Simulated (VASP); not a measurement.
## SnF2: NMR shieldings

What are the shielding tensors of SnF2? The cell has space group P2_12_12_1. The start is a cell from a database of measured crystal structures.

Program: VASP 6.6.1. Level of theory: LDA; plane waves and PAW (Sn_d, F), in the first sound run; inputs show where later runs differ. Results are calculated unless marked as measured.

### 1. Starting point

It takes space group P2_12_12_1 (No. 19, orthorhombic). Conventional cell: a = 4.989 Å, b = 5.139 Å, c = 8.478 Å, α = 90.00°, β = 90.00°, γ = 90.00°. Nearest to Sn lie 4 F at 1.89 to 2.41 Å. F has 2 Sn at 2.40 to 2.41 Å nearest. Nearest to F lie 2 Sn at 1.89 to 2.26 Å. Farther neighbours and most contacts between anions are not listed.

### 2. Ground state

The next steps need an insulator, so the gap is checked first.

Contents of INCAR:

```
SYSTEM = SnF2
PREC = Accurate
ENCUT = 520
EDIFF = 1E-07
NELM = 100
ISMEAR = 0
SIGMA = 0.01
LREAL = .FALSE.
ALGO = Normal
GGA = CA
NBANDS = 69
LORBIT = 11
LWAVE = .FALSE.
LCHARG = .FALSE.
KPAR = 4
```

Contents of POSCAR:

```
SnF2
1.0
    4.9889000000      0.0000000000      0.0000000000
    0.0000000000      5.1392000000      0.0000000000
    0.0000000000      0.0000000000      8.4777000000
Sn F
4 8
Direct
    0.7260000000      0.5230000000      0.3700000000
    0.7740000000      0.4770000000      0.8700000000
    0.2260000000      0.9770000000      0.6300000000
    0.2740000000      0.0230000000      0.1300000000
    0.6220000000      0.7020000000      0.1150000000
    0.8780000000      0.2980000000      0.6150000000
    0.1220000000      0.7980000000      0.8850000000
    0.3780000000      0.2020000000      0.3850000000
    0.4590000000      0.6630000000      0.5040000000
    0.0410000000      0.3370000000      0.0040000000
    0.9590000000      0.8370000000      0.4960000000
    0.5410000000      0.1630000000      0.9960000000
```

Contents of KPOINTS:

```
Automatic mesh
0
Gamma
4 4 3
0 0 0
```

Potentials, in the order of the species: Sn_d and F (PBE family, release 64).

Started as:

```
$ mpirun -np 4 vasp_std
```

The log of the run:

```text
[banner, memory and clock lines left out]
running    4 mpi-ranks, on    1 nodes
 distrk:  each k-point on    1 cores,    4 groups
 distr:  one band on    1 cores,    1 groups

 POSCAR found type information on POSCAR SnF
 POSCAR found :  2 types and      12 ions
|                                                                             |
|               ----> ADVICE to this user running VASP <----                  |
|                                                                             |
|     You enforced a specific xc type in the INCAR file but a different       |
|     [... a line on the potential file left out ...]
|     I HOPE YOU KNOW WHAT YOU ARE DOING!                                     |
|                                                                             |

 LDA part: xc-table for (Slater(with rela. corr.)+CA(PZ))
 , standard interpolation
 POSCAR, INCAR and KPOINTS ok, starting setup
 FFT: planning ... GRIDC
 FFT: planning ... GRID_SOFT
 FFT: planning ... GRID
 WAVECAR not read
 entering main loop
       N       E                     dE             d eps       ncg     rms          rms(c)
DAV:   1     0.174979847122E+04    0.17498E+04   -0.52477E+04  2838   0.226E+03
DAV:   2     0.308781732974E+03   -0.14410E+04   -0.13667E+04  2716   0.716E+02
DAV:   3    -0.359059938822E+02   -0.34469E+03   -0.33026E+03  2721   0.275E+02
DAV:   4    -0.664215602691E+02   -0.30516E+02   -0.30043E+02  2872   0.886E+01
DAV:   5    -0.674091072201E+02   -0.98755E+00   -0.98354E+00  2716   0.173E+01    0.138E+01
DAV:   6    -0.619387613022E+02    0.54703E+01   -0.19249E+01  3542   0.280E+01    0.595E+00
DAV:   7    -0.618310455889E+02    0.10772E+00   -0.17292E+00  2624   0.565E+00    0.317E+00
DAV:   8    -0.617138216794E+02    0.11722E+00   -0.26116E-01  3209   0.283E+00    0.767E-01
DAV:   9    -0.617054055326E+02    0.84161E-02   -0.30713E-02  3676   0.143E+00    0.239E-01
DAV:  10    -0.617061427195E+02   -0.73719E-03   -0.74071E-03  2901   0.576E-01    0.114E-01
DAV:  11    -0.617063663098E+02   -0.22359E-03   -0.77345E-04  2834   0.132E-01    0.478E-02
DAV:  12    -0.617063633489E+02    0.29608E-05   -0.20307E-04  3316   0.117E-01    0.297E-02
DAV:  13    -0.617063658070E+02   -0.24581E-05   -0.47826E-05  2791   0.355E-02    0.199E-02
DAV:  14    -0.617063621671E+02    0.36398E-05   -0.28152E-05  3164   0.365E-02    0.385E-03
DAV:  15    -0.617063623458E+02   -0.17862E-06   -0.39511E-06  2839   0.136E-02    0.233E-03
DAV:  16    -0.617063623528E+02   -0.70377E-08   -0.69103E-07  2439   0.557E-03
   1 F= -.61706362E+02 E0= -.61706362E+02  d E =-.386138E-22
```

Elapsed: 47 s, on 4 MPI ranks of AMD EPYC 9R45, shared host; peak memory 1.4 GiB.

Lines that name or quote the potential files are left out of all logs, and their timing lines are given in words.

From OUTCAR (step 2):

```text
ion  position               nearest neighbor table
   1  0.726  0.523  0.370-   9 1.89  11 2.26   8 2.40   5 2.41   6 2.50
   2  0.774  0.477  0.870-  10 1.89  12 2.26   7 2.40   6 2.41   5 2.50
   3  0.226  0.977  0.630-  11 1.89   9 2.26   6 2.40   7 2.41   8 2.50
   4  0.274  0.023  0.130-  12 1.89  10 2.26   5 2.40   8 2.41   7 2.50
   5  0.622  0.702  0.115-   4 2.40   1 2.41   2 2.50
   6  0.878  0.298  0.615-   3 2.40   2 2.41   1 2.50
   7  0.122  0.798  0.885-   2 2.40   3 2.41   4 2.50
   8  0.378  0.202  0.385-   1 2.40   4 2.41   3 2.50
   9  0.459  0.663  0.504-   1 1.89   3 2.26
  10  0.041  0.337  0.004-   2 1.89   4 2.26
  11  0.959  0.837  0.496-   3 1.89   1 2.26
  12  0.541  0.163  0.996-   4 1.89   2 2.26

  LATTYP: Found a simple orthorhombic cell.
 ALAT       =     4.9889000000
 B/A-ratio  =     1.0301268817
 C/A-ratio  =     1.6993124737

 Subroutine GETGRP returns: Found  4 space group operations
 (whereof  1 operations were pure point group operations)

The static configuration has the point symmetry C_1 .
 The point group associated with its full space group is D_2 .

 Found     18 irreducible k-points:

   k-points           NKPTS =     18   k-points in BZ     NKDIM =     18   number of bands    NBANDS=     69

   dimension x,y,z NGX =    40 NGY =   40 NGZ =   64
   dimension x,y,z NGXF=    80 NGYF=   80 NGZF=  128

   ENCUT  =  520.0 eV  38.22 Ry    6.18 a.u.   9.28  9.56 15.76*2*pi/ulx,y,z

   NELECT =     112.0000    total number of electrons

 k-points in reciprocal lattice and weights: Automatic mesh
   0.00000000  0.00000000  0.00000000       0.021
   0.25000000  0.00000000  0.00000000       0.042
   0.50000000  0.00000000  0.00000000       0.021
   0.00000000  0.25000000  0.00000000       0.042
   0.25000000  0.25000000  0.00000000       0.083
   0.50000000  0.25000000  0.00000000       0.042
   0.00000000  0.50000000  0.00000000       0.021
   0.25000000  0.50000000  0.00000000       0.042
   0.50000000  0.50000000  0.00000000       0.021
[...]
0.25000000  0.50000000  0.33333333       0.083
   0.50000000  0.50000000  0.33333333       0.042

 average (electrostatic) potential at core
       1-103.1394       2-103.1394       3-103.1394       4-103.1394       5 -75.7312
       6 -75.7312       7 -75.7312       8 -75.7312       9 -77.0692      10 -77.0692
      11 -77.0692      12 -77.0692

 E-fermi :   2.2883

 k-point     1 :       0.0000    0.0000    0.0000
  band No.  band energies     occupation
    ...
     52      -0.7809      2.00000
     53      -0.6871      2.00000
     54       1.5100      2.00000
     55       1.8311      2.00000
     56       2.2231      2.00000
     57       5.4404      0.00000
     58       5.9141      0.00000
     59       6.7493      0.00000
     60       6.9944      0.00000
     61       7.5198      0.00000
    ...

 k-point     2 :       0.2500    0.0000    0.0000
  band No.  band energies     occupation
    ...
     52      -0.7381      2.00000
     53      -0.2667      2.00000
     54       1.7066      2.00000
     55       1.7979      2.00000
     56       1.9082      2.00000
     57       5.7068      0.00000
     58       5.8217      0.00000
     59       6.0818      0.00000
     60       6.7369      0.00000
     61       7.6570      0.00000
    ...

 k-point     3 :       0.5000    0.0000    0.0000
  band No.  band energies     occupation
    ...
     52      -0.7891      2.00000
     53       0.8326      2.00000
     54       0.8326      2.00000
     55       1.9425      2.00000
     56       1.9425      2.00000
     57       5.5934      0.00000
     58       5.5934      0.00000
     59       6.4555      0.00000
     60       6.4555      0.00000
     61       7.2736      0.00000
    ...

  Total        8.3535171      3.0850582      2.0381361      0.0000000      0.0000000      0.0000000
  in kB       61.5745983     22.7402684     15.0233025      0.0000000      0.0000000      0.0000000
  external PRESSURE =      33.1127231 kB  Pullay stress =       0.0000000 kB

  energy-cutoff  :      520.00
  volume of cell :      217.36
      direct lattice vectors                 reciprocal lattice vectors
     4.988900000  0.000000000  0.000000000     0.200444988  0.000000000  0.000000000
     0.000000000  5.139200000  0.000000000     0.000000000  0.194582814  0.000000000
     0.000000000  0.000000000  8.477700000     0.000000000  0.000000000  0.117956521

 POSITION                                       TOTAL-FORCE (eV/Angst)
 -----------------------------------------------------------------------------------
      3.62194      2.68780      3.13675         2.015893     -2.109883     -1.357385
      3.86141      2.45140      7.37560        -2.015893      2.109883     -1.357385
      1.12749      5.02100      5.34095         2.015893      2.109883      1.357385
      1.36696      0.11820      1.10210        -2.015893     -2.109883      1.357385
      3.10310      3.60772      0.97494        -0.297043      0.020787      0.180176
      4.38025      1.53148      5.21379         0.297043     -0.020787      0.180176
      0.60865      4.10108      7.50276        -0.297043     -0.020787     -0.180176
      1.88580      1.03812      3.26391         0.297043      0.020787     -0.180176
      2.28991      3.40729      4.27276        -1.865258      1.060369      1.457034
      0.20454      1.73191      0.03391         1.865258     -1.060369      1.457034
      4.78436      4.30151      4.20494        -1.865258     -1.060369     -1.457034
      2.69899      0.83769      8.44379         1.865258      1.060369     -1.457034
 -----------------------------------------------------------------------------------
    total drift:                                0.000000      0.000001      0.000000

  FREE ENERGIE OF THE ION-ELECTRON SYSTEM (eV)
  ---------------------------------------------------
  free  energy   TOTEN  =       -61.7063623528 eV

  energy  without entropy=      -61.7063623528  energy(sigma->0) =      -61.70636235

 total charge
# of ion       s       p       d       tot
------------------------------------------
    1        1.382   0.621  10.097  12.100
    2        1.382   0.621  10.097  12.100
    3        1.382   0.621  10.097  12.100
    4        1.382   0.621  10.097  12.100
    5        1.737   4.287   0.000   6.024
    6        1.737   4.287   0.000   6.024
    7        1.737   4.287   0.000   6.024
    8        1.737   4.287   0.000   6.024
    9        1.740   4.363   0.000   6.104
   10        1.740   4.363   0.000   6.104
   11        1.740   4.363   0.000   6.104
   12        1.740   4.363   0.000   6.104
--------------------------------------------------
tot         19.438  37.085  40.388  96.911

[... 3 further parts left out ...]
```

The gap is read on the k-mesh alone, so it is an upper bound where the band edges lie off the mesh. The PAW data sets were made with PBE, though LDA sets exist; this is a small mismatch.

A gap read on the k-mesh alone can miss the band edges.

Numbers from this step:

```
free energy (TOTEN)            : -61.7064 eV
Fermi energy                   : 2.288 eV
pressure                       : 3.311 GPa
gap on the k-mesh              : 2.786 eV
least direct gap on the k-mesh : 3.217 eV
```

The cell has a gap of 2.79 eV on this mesh and a pressure of +3.3 GPa, which holds the misfit of the given cell and coordinates with this functional, and any error of cutoff, mesh and data sets. Spin-orbit coupling is left out, which can shift or reorder these edges. Forces of up to 3.2 eV/Å remain in these settings, so the given coordinates are far from this level's minimum.

(Continued in part 2 of 3.)

[Lines on the potential files, build, host, timing and source positions are cut from VASP's logs without a mark.]

[Logs are printed without paths, hosts, clocks, repeated set-up lines and the standing remarks that a program may print on its own settings, such as how far it seeks lower states.]

[Hosts, paths, dates, database ids (printed as entryN), source tags and the programs' standing remarks are cut or masked in the printed files.]
